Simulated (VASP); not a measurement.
# Na4B in VASP: single point with PBEsol

Aim: the single point of Na4B with PBEsol.

All numbers are computed with VASP 6.6.1; they aren't measurements. Logs are shortened: lines on timing, memory, paths and dates and some standing lists are left out, and cuts for length are marked.

## 1. The cell of the first run

The cell holds a slab with vacuum, 5 atoms: a = 3.720 Å, b = 3.720 Å, c = 28.093 Å, α = 90.00°, β = 90.00°, γ = 120.00°.

## 2. Single point, PBEsol

INCAR reads:

```
SYSTEM = Na4B
ALGO = Normal
DIPOL = 0.5 0.5 0.515
EDIFF = 1E-6
ENCUT = 520
GGA = PS
IDIPOL = 3
ISIF = 2
ISMEAR = 0
LASPH = .True.
LCHARG = .False.
LDIPOL = .True.
LREAL = .False.
LWAVE = .False.
NBANDS = 24
NELM = 60
PREC = Accurate
SIGMA = 0.1
```

KPOINTS reads:

```
k-points
0
Gamma
  9 9 1
  0 0 0
```

POSCAR reads:

```
Na4B
1.0
    3.7196409407      0.0000000000      0.0000000000
   -1.8598204703      3.2213035476      0.0000000000
    0.0000000000      0.0000000000     28.0925764669
Na B
4 1
Direct
    0.6666666667      0.3333333333      0.3025710373
    0.3333333333      0.6666666667      0.4104592840
    0.6666666667      0.3333333333      0.5183475307
    0.3333333333      0.6666666667      0.6262357775
    0.3333333333      0.6666666667      0.7189009621
```

Potentials or basis: VASP PAW PBE potentials, release 64 (Na_pv, B).

On the command line:

```console
cat potpaw_PBE.64/Na_pv/POTCAR potpaw_PBE.64/B/POTCAR > POTCAR
mpirun -np 1 vasp_std > vasp.out
```

OUTCAR:

```text
SYSTEM = Na4B
   EDIFF = 1E-6
   ENCUT = 520
   GGA = PS
   ISIF = 2
   ISMEAR = 0
   LASPH = .True.
   LREAL = .False.
   NELM = 60
   PREC = Accurate

 ion  position               nearest neighbor table
   1  0.667  0.333  0.303-
   2  0.333  0.667  0.410-
   3  0.667  0.333  0.518-
   4  0.333  0.667  0.626-
   5  0.333  0.667  0.719-

  LATTYP: Found a hexagonal cell.
 ALAT       =     3.7196409407
 C/A-ratio  =     7.5524968444

  Lattice vectors:

 A1 = (   3.7196409407,   0.0000000000,   0.0000000000)
 A2 = (  -1.8598204703,   3.2213035476,   0.0000000000)
 A3 = (   0.0000000000,   0.0000000000,  28.0925764669)

Analysis of symmetry for initial positions (statically):
=====================================================================
 Subroutine PRICEL returns:
 Original cell was already a primitive cell.

 Routine SETGRP: Setting up the symmetry group for a
 hexagonal supercell.

 Subroutine GETGRP returns: Found  6 space group operations
 (whereof  6 operations were pure point group operations)
 out of a pool of 24 trial point group operations.

The static configuration has the point symmetry C_3v.

Analysis of symmetry for dynamics (positions and initial velocities):
=====================================================================
 Subroutine PRICEL returns:
 Original cell was already a primitive cell.

 Routine SETGRP: Setting up the symmetry group for a
 hexagonal supercell.

 Subroutine GETGRP returns: Found  6 space group operations
 (whereof  6 operations were pure point group operations)
 out of a pool of 24 trial point group operations.

The dynamic configuration has the point symmetry C_3v.

 Subroutine INISYM returns: Found  6 space group operations
 (whereof  6 operations are pure point group operations),
 and found     1 'primitive' translations

----------------------------------------------------------------------------------------

                                     Primitive cell

  volume of cell :     336.6079

  direct lattice vectors                    reciprocal lattice vectors
     3.719640941  0.000000000  0.000000000     0.268843153  0.155216667  0.000000000
    -1.859820470  3.221303548  0.000000000     0.000000000  0.310433334  0.000000000
     0.000000000  0.000000000 28.092576467     0.000000000  0.000000000  0.035596593

  length of vectors
     3.719640941  3.719640941 28.092576467     0.310433334  0.310433334  0.035596593

  position of ions in fractional coordinates (direct lattice)
     0.666666667  0.333333333  0.302571037
     0.333333333  0.666666667  0.410459284
     0.666666667  0.333333333  0.518347531
     0.333333333  0.666666667  0.626235777
     0.333333333  0.666666667  0.718900962

  ion indices of the primitive-cell ions
   primitive index   ion index
                 1           1
                 2           2
                 3           3
                 4           4
                 5           5

----------------------------------------------------------------------------------------

 KPOINTS: k-points

Automatic generation of k-mesh.
 Grid dimensions read from file:
 generate k-points for:    9    9    1

 Generating k-lattice:

  Cartesian coordinates                     Fractional coordinates (reciprocal lattice)
     0.029871461  0.017246296  0.000000000     0.111111111  0.000000000  0.000000000
     0.000000000  0.034492593  0.000000000     0.000000000  0.111111111  0.000000000
     0.000000000  0.000000000  0.035596593     0.000000000  0.000000000  1.000000000

  Length of vectors
     0.034492593  0.034492593  0.035596593

  Shift w.r.t. Gamma in fractional coordinates (k-lattice)
     0.000000000  0.000000000  0.000000000

 Subroutine IBZKPT returns following result:
 ===========================================

 Found     12 irreducible k-points:

 Following reciprocal coordinates:
            Coordinates               Weight
  0.000000  0.000000  0.000000      1.000000
  0.111111  0.000000  0.000000      6.000000
  0.222222  0.000000  0.000000      6.000000
  0.333333  0.000000  0.000000      6.000000
  0.444444  0.000000  0.000000      6.000000
  0.111111  0.111111  0.000000      6.000000
  0.222222  0.111111  0.000000     12.000000
  0.333333  0.111111  0.000000     12.000000
  0.444444  0.111111  0.000000      6.000000
  0.222222  0.222222  0.000000      6.000000
  0.333333  0.222222  0.000000     12.000000
  0.333333  0.333333  0.000000      2.000000
   k-points           NKPTS =     12   k-points in BZ     NKDIM =     12   number of bands    NBANDS=     24
   number of dos      NEDOS =    301   number of ions     NIONS =      5
   total plane-waves  NPLWV = 164640
   dimension x,y,z NGX =    28 NGY =   28 NGZ =  210
   dimension x,y,z NGXF=    56 NGYF=   56 NGZF=  420
   ions per type =               4   1
   NGX,Y,Z   is equivalent  to a cutoff of  12.51, 12.51, 12.43 a.u.
   NGXF,Y,Z  is equivalent  to a cutoff of  25.03, 25.03, 24.85 a.u.
 SYSTEM =  Na4B
   PREC   = accura    normal or accurate (medium, high low for compatibility)
   ISTART =      0    job   : 0-new  1-cont  2-samecut
   ICHARG =      2    charge: 1-file 2-atom 10-const
   ISPIN  =      1    spin polarized calculation?
   LNONCOLLINEAR =      F non collinear calculations
   LSORBIT =      F    spin-orbit coupling
   LASPH  =      T    aspherical Exc in radial PAW
   ENCUT  =  520.0 eV  38.22 Ry    6.18 a.u.   6.92  6.92 52.23*2*pi/ulx,y,z
   NELM   =     60;   NELMIN=  2; NELMDL= -5     # of ELM steps
   EDIFF  = 0.1E-05   stopping-criterion for ELM
   LREAL  =      F    real-space projection
   EDIFFG = 0.1E-04   stopping-criterion for IOM
   NSW    =      0    number of steps for IOM
   IBRION =     -1    ionic relax: 0-MD 1-quasi-New 2-CG
   NFREE  =      0    steps in history (QN), initial steepest desc. (CG)
   ISIF   =      2    stress and relaxation
   ISYM   =      2    0-nonsym 1-usesym 2-fastsym
   POTIM  = 0.5000    time-step for ionic-motion
   TEBEG  =    0.0;   TEEND  =   0.0 temperature during run
   PSTRESS=    0.0 pullay stress
   NELECT =      31.0000    total number of electrons
   NUPDOWN=      -1.0000    fix difference up-down
   EMIN   =  10.00;   EMAX   =-10.00  energy-range for DOS
   EFERMI =   0.00;   METHOD = LEGACY
   ISMEAR =     0;   SIGMA  =   0.10  broadening in eV -4-tet -1-fermi 0-gaus
   EFERMI_NEDOS =   21; number of points for ismear=-14 and -15
   IALGO  =     38    algorithm
   IMIX   =      4    mixing-type and parameters
     AMIX     =   0.40;   BMIX     =  1.00
     AMIX_MAG =   1.60;   BMIX_MAG =  1.00
  volume/ion in A,a.u.               =      67.32       454.31
  Fermi-wavevector in a.u.,A,eV,Ry     =   0.739300  1.397074  7.436459  0.546564
  Thomas-Fermi vector in A             =   1.833430
   LORBIT       =      0    0 simple, 1 ext, 2 COOP (PROOUT), +10 PAW based schemes
   GGA     = PS    functional components
   LHFCALC =     F    Hartree Fock is set to
   AEXX    =    0.0000 exact exchange contribution
   IVDW    =     0    specifies the selected vdW correction
   LEPSILON=     F    determine dielectric tensor
   LRPA    =     F    only Hartree local field effects (RPA)
 non-spin polarized calculation
 Gauss-broadening in eV      SIGMA  =   0.10
  energy-cutoff  :      520.00
  volume of cell :      336.61
 maximum number of plane-waves:      9103
 NGX is ok and might be reduce to    28
   NGX = 13   NGY = 13   NGZ =105

 number of electron      30.9999982 magnetization

 dipolmoment           0.000000      0.000000      0.128065 electrons x Angstroem

 Free energy of the ion-electron system (eV)
  ---------------------------------------------------
  ext. energy  EPLUGINS =         0.00000000
  ---------------------------------------------------
  free energy    TOTEN  =        -6.99465440 eV

  energy without entropy =       -6.97960146  energy(sigma->0) =       -6.98712793

 E-fermi :  -1.8544     XC(G=0):  -3.8825

 val. band max:       -1.9186578662   @ k =   0.3333   0.1111   0.0000
 cond. band min:      -1.8269432439   @ k =   0.2222   0.0000   0.0000
 fundamental gap:      0.0917146224
 Fermi energy:        -1.8543928528

 k-point     1 :       0.0000    0.0000    0.0000
  band No.  band energies     occupation
      1     -26.8087      2.00000
      2     -26.7756      2.00000
      3     -26.7756      2.00000
      4     -26.6535      2.00000
      5     -26.6366      2.00000
      6     -26.6366      2.00000
[... 16 lines left out ...]
     23       1.8556      0.00000
     24       2.8979      0.00000

 k-point     2 :       0.1111    0.0000    0.0000
  band No.  band energies     occupation
      1     -26.8082      2.00000
      2     -26.7789      2.00000
      3     -26.7764      2.00000
      4     -26.6529      2.00000
      5     -26.6401      2.00000
      6     -26.6374      2.00000
[... 16 lines left out ...]
     23       2.0318      0.00000
     24       3.0545      0.00000

 k-point     3 :       0.2222    0.0000    0.0000
  band No.  band energies     occupation
      1     -26.8070      2.00000
      2     -26.7874      2.00000
      3     -26.7784      2.00000
      4     -26.6515      2.00000
      5     -26.6485      2.00000
      6     -26.6395      2.00000
[... 16 lines left out ...]
     23       2.5099      0.00000
     24       3.4571      0.00000
[... 190 lines left out ...]
 k-point    11 :       0.3333    0.2222    0.0000
  band No.  band energies     occupation
      1     -26.8043      2.00000
      2     -26.7998      2.00000
      3     -26.7892      2.00000
      4     -26.6613      2.00000
      5     -26.6507      2.00000
      6     -26.6482      2.00000
[... 16 lines left out ...]
     23       1.5167      0.00000
     24       1.7670      0.00000

 k-point    12 :       0.3333    0.3333    0.0000
  band No.  band energies     occupation
      1     -26.8040      2.00000
      2     -26.7957      2.00000
      3     -26.7955      2.00000
      4     -26.6573      2.00000
      5     -26.6568      2.00000
      6     -26.6477      2.00000
[... 16 lines left out ...]
     23       1.2070      0.00000
     24       1.7713      0.00000

------------------------ aborting loop because EDIFF is reached ----------------------------------------

 vacuum level on the upper side and lower side of the slab       (xc-potential included)         0.872        -1.018

  FORCE on cell =-STRESS in cart. coord.  units (eV):
  Direction    XX          YY          ZZ          XY          YZ          ZX
  --------------------------------------------------------------------------------------
  -------------------------------------------------------------------------------------
  Total       -2.0419186     -2.0419186      0.1140003     -0.0000000      0.0000000     -0.0000000
  in kB       -9.7190711     -9.7190711      0.5426155     -0.0000000      0.0000000     -0.0000000
  external PRESSURE =      -6.2985089 kB  Pullay stress =       0.0000000 kB

 VOLUME and BASIS-vectors are now :
 -----------------------------------------------------------------------------
  energy-cutoff  :      520.00
  volume of cell :      336.61
      direct lattice vectors                 reciprocal lattice vectors
     3.719640941  0.000000000  0.000000000     0.268843153  0.155216667  0.000000000
    -1.859820470  3.221303548  0.000000000     0.000000000  0.310433334  0.000000000
     0.000000000  0.000000000 28.092576467     0.000000000  0.000000000  0.035596593

 POSITION                                       TOTAL-FORCE (eV/Angst)
 -----------------------------------------------------------------------------------
      1.85982      1.07377      8.50000        -0.000000      0.000000      0.007309
     -0.00000      2.14754     11.53086         0.000000      0.000000     -0.023343
      1.85982      1.07377     14.56172        -0.000000      0.000000     -0.002510
     -0.00000      2.14754     17.59258         0.000000      0.000000      0.007107
     -0.00000      2.14754     20.19578        -0.000000      0.000000      0.011437
 -----------------------------------------------------------------------------------
    total drift:                                0.000000      0.000000     -0.000017

  FREE ENERGIE OF THE ION-ELECTRON SYSTEM (eV)
  ---------------------------------------------------
  free  energy   TOTEN  =        -6.9946544047 eV

  energy  without entropy=       -6.9796014621  energy(sigma->0) =       -6.98712793

 vacuum level on the upper side and lower side of the slab         2.975         1.006
```

Wall time 4.8 min (1 thread of AMD EPYC, shared host); peak memory 0.4 GiB.

What came out:

```
Free energy            : -6.9947 eV
Largest force          : 0.023 eV/Å
Band gap on the k mesh : zero (an odd number of electrons rules out a gap without spin polarisation)
```

Forces on the atoms (eV/Å):
```
Na   0.000  0.000  0.007
Na   0.000  0.000 -0.023
Na   0.000  0.000 -0.003
Na   0.000  0.000  0.007
B    0.000  0.000  0.011
```

Caveat: the PAW data sets were made with another functional, which shifts forces and pressure a little.

The gap in the log of VASP goes by the Fermi energy; the results here count the filled bands.